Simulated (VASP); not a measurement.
# CrCoGe (P6_3/mmc) in VASP: single point with r2SCAN

Aim: the single point of CrCoGe with r2SCAN.

All numbers are computed with VASP 6.6.1; they aren't measurements. Logs are shortened: lines on timing, memory, paths and dates and some standing lists are left out, and cuts for length are marked.

**1. Starting point**

It takes space group P6_3/mmc (No. 194, hexagonal). Conventional cell: a = 4.092 Å, b = 4.092 Å, c = 5.145 Å, α = 90.00°, β = 90.00°, γ = 120.00°. Around Cr (site symmetry -3m) lie 2 Cr at 2.57 Å and 6 Co at 2.69 Å and 6 Ge at 2.69 Å. Co (site symmetry -6m2) has 5 Ge at 2.36 to 2.57 Å and 6 Cr at 2.69 Å as nearest neighbours. Ge (site symmetry -6m2) has 5 Co at 2.36 to 2.57 Å and 6 Cr at 2.69 Å as nearest neighbours.

**2. Single point, r2SCAN, collinear spin, typed start**

POSCAR reads:

```
CrCoGe
1.0
    4.0920017527      0.0000000000      0.0000000000
   -2.0460008764      3.5437774702      0.0000000000
    0.0000000000      0.0000000000      5.1450000000
Cr Co Ge
2 2 2
Direct
    0.0000000000      0.0000000000      0.0000000000
    0.0000000000      0.0000000000      0.5000000000
    0.3333333333      0.6666666667      0.2500000000
    0.6666666667      0.3333333333      0.7500000000
    0.3333333333      0.6666666667      0.7500000000
    0.6666666667      0.3333333333      0.2500000000
```

INCAR.step1 reads:

```
ALGO = Normal
EDIFF = 1E-4
ENCUT = 520
GGA = PE
ISMEAR = 0
ISPIN = 2
LASPH = T
LCHARG = F
LMAXMIX = 4
LREAL = F
LWAVE = T
MAGMOM = 3 3 3 3 0 0
NBANDS = 48
NELM = 150
PREC = Accurate
SIGMA = 0.1
```

INCAR.step2 reads:

```
ALGO = Normal
EDIFF = 1E-6
ENCUT = 520
ISIF = 2
ISMEAR = 0
ISPIN = 2
ISTART = 1
LASPH = T
LCHARG = F
LMAXMIX = 4
LMIXTAU = T
LORBIT = 11
LREAL = F
LWAVE = F
MAGMOM = 3 3 3 3 0 0
METAGGA = R2SCAN
NBANDS = 48
NELM = 150
PREC = Accurate
SIGMA = 0.1
```

KPOINTS reads:

```
k-points
0
Gamma
  6 6 4
```

Potentials or basis: VASP PAW PBE potentials, release 64 (Cr_pv, Co, Ge_d).

Started as:

```bash
cat potpaw_PBE.64/Cr_pv/POTCAR potpaw_PBE.64/Co/POTCAR potpaw_PBE.64/Ge_d/POTCAR > POTCAR
cp INCAR.step1 INCAR
mpirun -np 1 vasp_std > vasp.out
cp INCAR.step2 INCAR
mpirun -np 1 vasp_std > vasp.out
```

OUTCAR:

```text
EDIFF = 1E-6
   ENCUT = 520
   ISIF = 2
   ISMEAR = 0
   ISPIN = 2
   ISTART = 1
   LASPH = T
   LORBIT = 11
   LREAL = F
   METAGGA = R2SCAN
   NELM = 150
   PREC = Accurate

 ion  position               nearest neighbor table
   1  0.000  0.000  0.000-   2 2.57   2 2.57   4 2.69   5 2.69   6 2.69   3 2.69   4 2.69   6 2.69
                             3 2.69   5 2.69   4 2.69   6 2.69   3 2.69   5 2.69
   2  0.000  0.000  0.500-   1 2.57   1 2.57   4 2.69   5 2.69   6 2.69   3 2.69   4 2.69   6 2.69
                             3 2.69   5 2.69   4 2.69   6 2.69   3 2.69   5 2.69
   3  0.333  0.667  0.250-   6 2.36   6 2.36   6 2.36   5 2.57   5 2.57   1 2.69   2 2.69   2 2.69
                             1 2.69   2 2.69   1 2.69
   4  0.667  0.333  0.750-   5 2.36   5 2.36   5 2.36   6 2.57   6 2.57   1 2.69   2 2.69   1 2.69
                             2 2.69   1 2.69   2 2.69
   5  0.333  0.667  0.750-   4 2.36   4 2.36   4 2.36   3 2.57   3 2.57   1 2.69   2 2.69   2 2.69
                             1 2.69   2 2.69   1 2.69
   6  0.667  0.333  0.250-   3 2.36   3 2.36   3 2.36   4 2.57   4 2.57   1 2.69   2 2.69   1 2.69
                             2 2.69   1 2.69   2 2.69

  LATTYP: Found a hexagonal cell.
 ALAT       =     4.0920017527
 C/A-ratio  =     1.2573308398

  Lattice vectors:

 A1 = (   4.0920017527,   0.0000000000,   0.0000000000)
 A2 = (  -2.0460008764,   3.5437774702,   0.0000000000)
 A3 = (   0.0000000000,   0.0000000000,   5.1450000000)

Analysis of symmetry for initial positions (statically):
=====================================================================
 Subroutine PRICEL returns:
 Original cell was already a primitive cell.

 Routine SETGRP: Setting up the symmetry group for a
 hexagonal supercell.

 Subroutine GETGRP returns: Found 24 space group operations
 (whereof 12 operations were pure point group operations)
 out of a pool of 24 trial point group operations.

The static configuration has the point symmetry D_3d.
 The point group associated with its full space group is D_6h.

Analysis of symmetry for dynamics (positions and initial velocities):
=====================================================================
 Subroutine PRICEL returns:
 Original cell was already a primitive cell.

 Routine SETGRP: Setting up the symmetry group for a
 hexagonal supercell.

 Subroutine GETGRP returns: Found 24 space group operations
 (whereof 12 operations were pure point group operations)
 out of a pool of 24 trial point group operations.

The dynamic configuration has the point symmetry D_3d.
 The point group associated with its full space group is D_6h.

Analysis of structural, dynamic, and magnetic symmetry:
=====================================================================
 Subroutine PRICEL returns:
 Original cell was already a primitive cell.

 Routine SETGRP: Setting up the symmetry group for a
 hexagonal supercell.

 Subroutine GETGRP returns: Found 24 space group operations
 (whereof 12 operations were pure point group operations)
 out of a pool of 24 trial point group operations.

The overall configuration has the point symmetry D_3d.
 The point group associated with its full space group is D_6h.

 Subroutine INISYM returns: Found 24 space group operations
 (whereof 12 operations are pure point group operations),
 and found     1 'primitive' translations

----------------------------------------------------------------------------------------

                                     Primitive cell

  volume of cell :      74.6084

  direct lattice vectors                    reciprocal lattice vectors
     4.092001753  0.000000000  0.000000000     0.244379172  0.141092381  0.000000000
    -2.046000876  3.543777470  0.000000000     0.000000000  0.282184761  0.000000000
     0.000000000  0.000000000  5.145000000     0.000000000  0.000000000  0.194363460

  length of vectors
     4.092001753  4.092001753  5.145000000     0.282184761  0.282184761  0.194363460

  position of ions in fractional coordinates (direct lattice)
     0.000000000  0.000000000  0.000000000
     0.000000000  0.000000000  0.500000000
[... 47 lines left out ...]
  0.333333  0.166667  0.000000     12.000000
[... 13 lines left out ...]
  0.333333  0.166667  0.500000     12.000000
  0.333333  0.333333  0.500000      2.000000
   k-points           NKPTS =     21   k-points in BZ     NKDIM =     21   number of bands    NBANDS=     48
   number of dos      NEDOS =    301   number of ions     NIONS =      6
   total plane-waves  NPLWV =  36000
   dimension x,y,z NGX =    30 NGY =   30 NGZ =   40
   dimension x,y,z NGXF=    60 NGYF=   60 NGZF=   80
   ions per type =               2   2   2
   NGX,Y,Z   is equivalent  to a cutoff of  12.19, 12.19, 12.92 a.u.
   NGXF,Y,Z  is equivalent  to a cutoff of  24.38, 24.38, 25.85 a.u.
 SYSTEM =  unknown system
   PREC   = accura    normal or accurate (medium, high low for compatibility)
   ISTART =      1    job   : 0-new  1-cont  2-samecut
   ICHARG =      0    charge: 1-file 2-atom 10-const
   ISPIN  =      2    spin polarized calculation?
   LNONCOLLINEAR =      F non collinear calculations
   LSORBIT =      F    spin-orbit coupling
   LASPH  =      T    aspherical Exc in radial PAW
   ENCUT  =  520.0 eV  38.22 Ry    6.18 a.u.   7.61  7.61  9.57*2*pi/ulx,y,z
   NELM   =    150;   NELMIN=  2; NELMDL=  0     # of ELM steps
   EDIFF  = 0.1E-05   stopping-criterion for ELM
   LREAL  =      F    real-space projection
   EDIFFG = 0.1E-04   stopping-criterion for IOM
   NSW    =      0    number of steps for IOM
   IBRION =     -1    ionic relax: 0-MD 1-quasi-New 2-CG
   NFREE  =      0    steps in history (QN), initial steepest desc. (CG)
   ISIF   =      2    stress and relaxation
   ISYM   =      2    0-nonsym 1-usesym 2-fastsym
   POTIM  = 0.5000    time-step for ionic-motion
   TEBEG  =    0.0;   TEEND  =   0.0 temperature during run
   PSTRESS=    0.0 pullay stress
   NELECT =      70.0000    total number of electrons
   NUPDOWN=      -1.0000    fix difference up-down
   EMIN   =  10.00;   EMAX   =-10.00  energy-range for DOS
   EFERMI =   0.00;   METHOD = LEGACY
   ISMEAR =     0;   SIGMA  =   0.10  broadening in eV -4-tet -1-fermi 0-gaus
   EFERMI_NEDOS =   21; number of points for ismear=-14 and -15
   IALGO  =     38    algorithm
   IMIX   =      4    mixing-type and parameters
     AMIX     =   0.40;   BMIX     =  1.00
     AMIX_MAG =   1.60;   BMIX_MAG =  1.00
  volume/ion in A,a.u.               =      12.43        83.91
  Fermi-wavevector in a.u.,A,eV,Ry     =   1.602673  3.028613 34.947398  2.568561
  Thomas-Fermi vector in A             =   2.699457
   LORBIT       =     11    0 simple, 1 ext, 2 COOP (PROOUT), +10 PAW based schemes
   METAGGA = R2SCAN    functional components
   LHFCALC =     F    Hartree Fock is set to
   AEXX    =    0.0000 exact exchange contribution
   IVDW    =     0    specifies the selected vdW correction
   LEPSILON=     F    determine dielectric tensor
   LRPA    =     F    only Hartree local field effects (RPA)
 spin polarized calculation
 Gauss-broadening in eV      SIGMA  =   0.10
  energy-cutoff  :      520.00
  volume of cell :       74.61
 maximum number of plane-waves:      2036
   NGX = 15   NGY = 15   NGZ = 19

 number of electron      69.9999956 magnetization       6.7350044

 Free energy of the ion-electron system (eV)
  ---------------------------------------------------
  ext. energy  EPLUGINS =         0.00000000
  ---------------------------------------------------
  free energy    TOTEN  =       -84.59413848 eV

  energy without entropy =      -84.57556956  energy(sigma->0) =      -84.58485402

 E-fermi :  10.1220     XC(G=0): -14.3425

 val. band max:       10.1076023551   @ k =   0.3333   0.3333   0.0000
 cond. band min:      10.1289262444   @ k =   0.1667   0.1667   0.0000
 fundamental gap:      0.0213238893
 Fermi energy:        10.1220428806

 spin component 1

 k-point     1 :       0.0000    0.0000    0.0000
  band No.  band energies     occupation
      1     -36.1183      1.00000
      2     -35.8304      1.00000
      3     -35.8304      1.00000
      4     -35.7806      1.00000
      5     -35.7805      1.00000
      6     -35.6749      1.00000
[... 1039 lines left out ...]
     46      15.8430      0.00000
     47      16.8034      0.00000
 Fermi energy:        10.1220428806

 spin component 2

 k-point     1 :       0.0000    0.0000    0.0000
  band No.  band energies     occupation
      1     -32.5298      1.00000
      2     -32.0667      1.00000
      3     -32.0626      1.00000
      4     -32.0624      1.00000
      5     -32.0034      1.00000
      6     -32.0032      1.00000
[... 1039 lines left out ...]
     46      17.0732      0.00000
     47      17.3793      0.00000
 [bands above 47 left out]

------------------------ aborting loop because EDIFF is reached ----------------------------------------

  FORCE on cell =-STRESS in cart. coord.  units (eV):
  Direction    XX          YY          ZZ          XY          YZ          ZX
  --------------------------------------------------------------------------------------
  -------------------------------------------------------------------------------------
  Total       -1.1466178     -1.1466178      3.5671393      0.0000000     -0.0000000      0.0000000
  in kB      -24.6230381    -24.6230381     76.6025135      0.0000000     -0.0000000      0.0000000
  external PRESSURE =       9.1188124 kB  Pullay stress =       0.0000000 kB

 VOLUME and BASIS-vectors are now :
 -----------------------------------------------------------------------------
  energy-cutoff  :      520.00
  volume of cell :       74.61
      direct lattice vectors                 reciprocal lattice vectors
     4.092001753  0.000000000  0.000000000     0.244379172  0.141092381  0.000000000
    -2.046000876  3.543777470  0.000000000     0.000000000  0.282184761  0.000000000
     0.000000000  0.000000000  5.145000000     0.000000000  0.000000000  0.194363460

 POSITION                                       TOTAL-FORCE (eV/Angst)
 -----------------------------------------------------------------------------------
      0.00000      0.00000      0.00000        -0.000000      0.000000      0.000000
      0.00000      0.00000      2.57250        -0.000000      0.000000      0.000000
     -0.00000      2.36252      1.28625        -0.000000      0.000000     -0.000000
      2.04600      1.18126      3.85875         0.000000     -0.000000      0.000000
     -0.00000      2.36252      3.85875         0.000000      0.000000     -0.000000
      2.04600      1.18126      1.28625        -0.000000     -0.000000      0.000000
 -----------------------------------------------------------------------------------
    total drift:                                0.000000      0.000000     -0.000000

  FREE ENERGIE OF THE ION-ELECTRON SYSTEM (eV)
  ---------------------------------------------------
  free  energy   TOTEN  =       -84.5941384821 eV

  energy  without entropy=      -84.5755695644  energy(sigma->0) =      -84.58485402

 total charge

# of ion       s       p       d       tot
------------------------------------------
    1        0.421   6.288   4.179  10.887
    2        0.421   6.288   4.179  10.887
    3        0.461   0.541   7.474   8.476
    4        0.461   0.541   7.474   8.476
    5        1.070   1.364  10.108  12.541
    6        1.070   1.364  10.108  12.541
--------------------------------------------------
tot          3.904  16.385  43.521  63.810

 magnetization (x)

# of ion       s       p       d       tot
------------------------------------------
    1        0.039   0.041   2.765   2.845
    2        0.039   0.041   2.765   2.845
    3       -0.013  -0.006   0.610   0.592
    4       -0.013  -0.006   0.610   0.592
    5       -0.022  -0.146   0.020  -0.148
    6       -0.022  -0.146   0.020  -0.148
--------------------------------------------------
tot          0.009  -0.221   6.789   6.577
```

Run time: 5.4 min. Hardware: 1 thread of Intel Xeon 6975P-C (Granite Rapids), shared host; peak memory 0.3 GiB.

Results:

| Quantity | Value |
| --- | --- |
| Free energy | -84.5941 eV |
| Pressure | 0.9 GPa |
| Band gap on the k mesh | none (metal or under the smearing width) |
| Net moment | 6.74 μB per cell |
| Site moments | Cr +2.85; Co +0.59; Ge -0.15 μB |
| Valence electrons inside the program's atomic spheres | Cr 10.89; Co 8.48; Ge 12.54 |

Stress tensor (GPa, compression positive):
```
-2.46  0.00  0.00
 0.00 -2.46  0.00
 0.00  0.00  7.66
```

Caveat: the PAW data sets were made with another functional, which shifts forces and pressure a little.
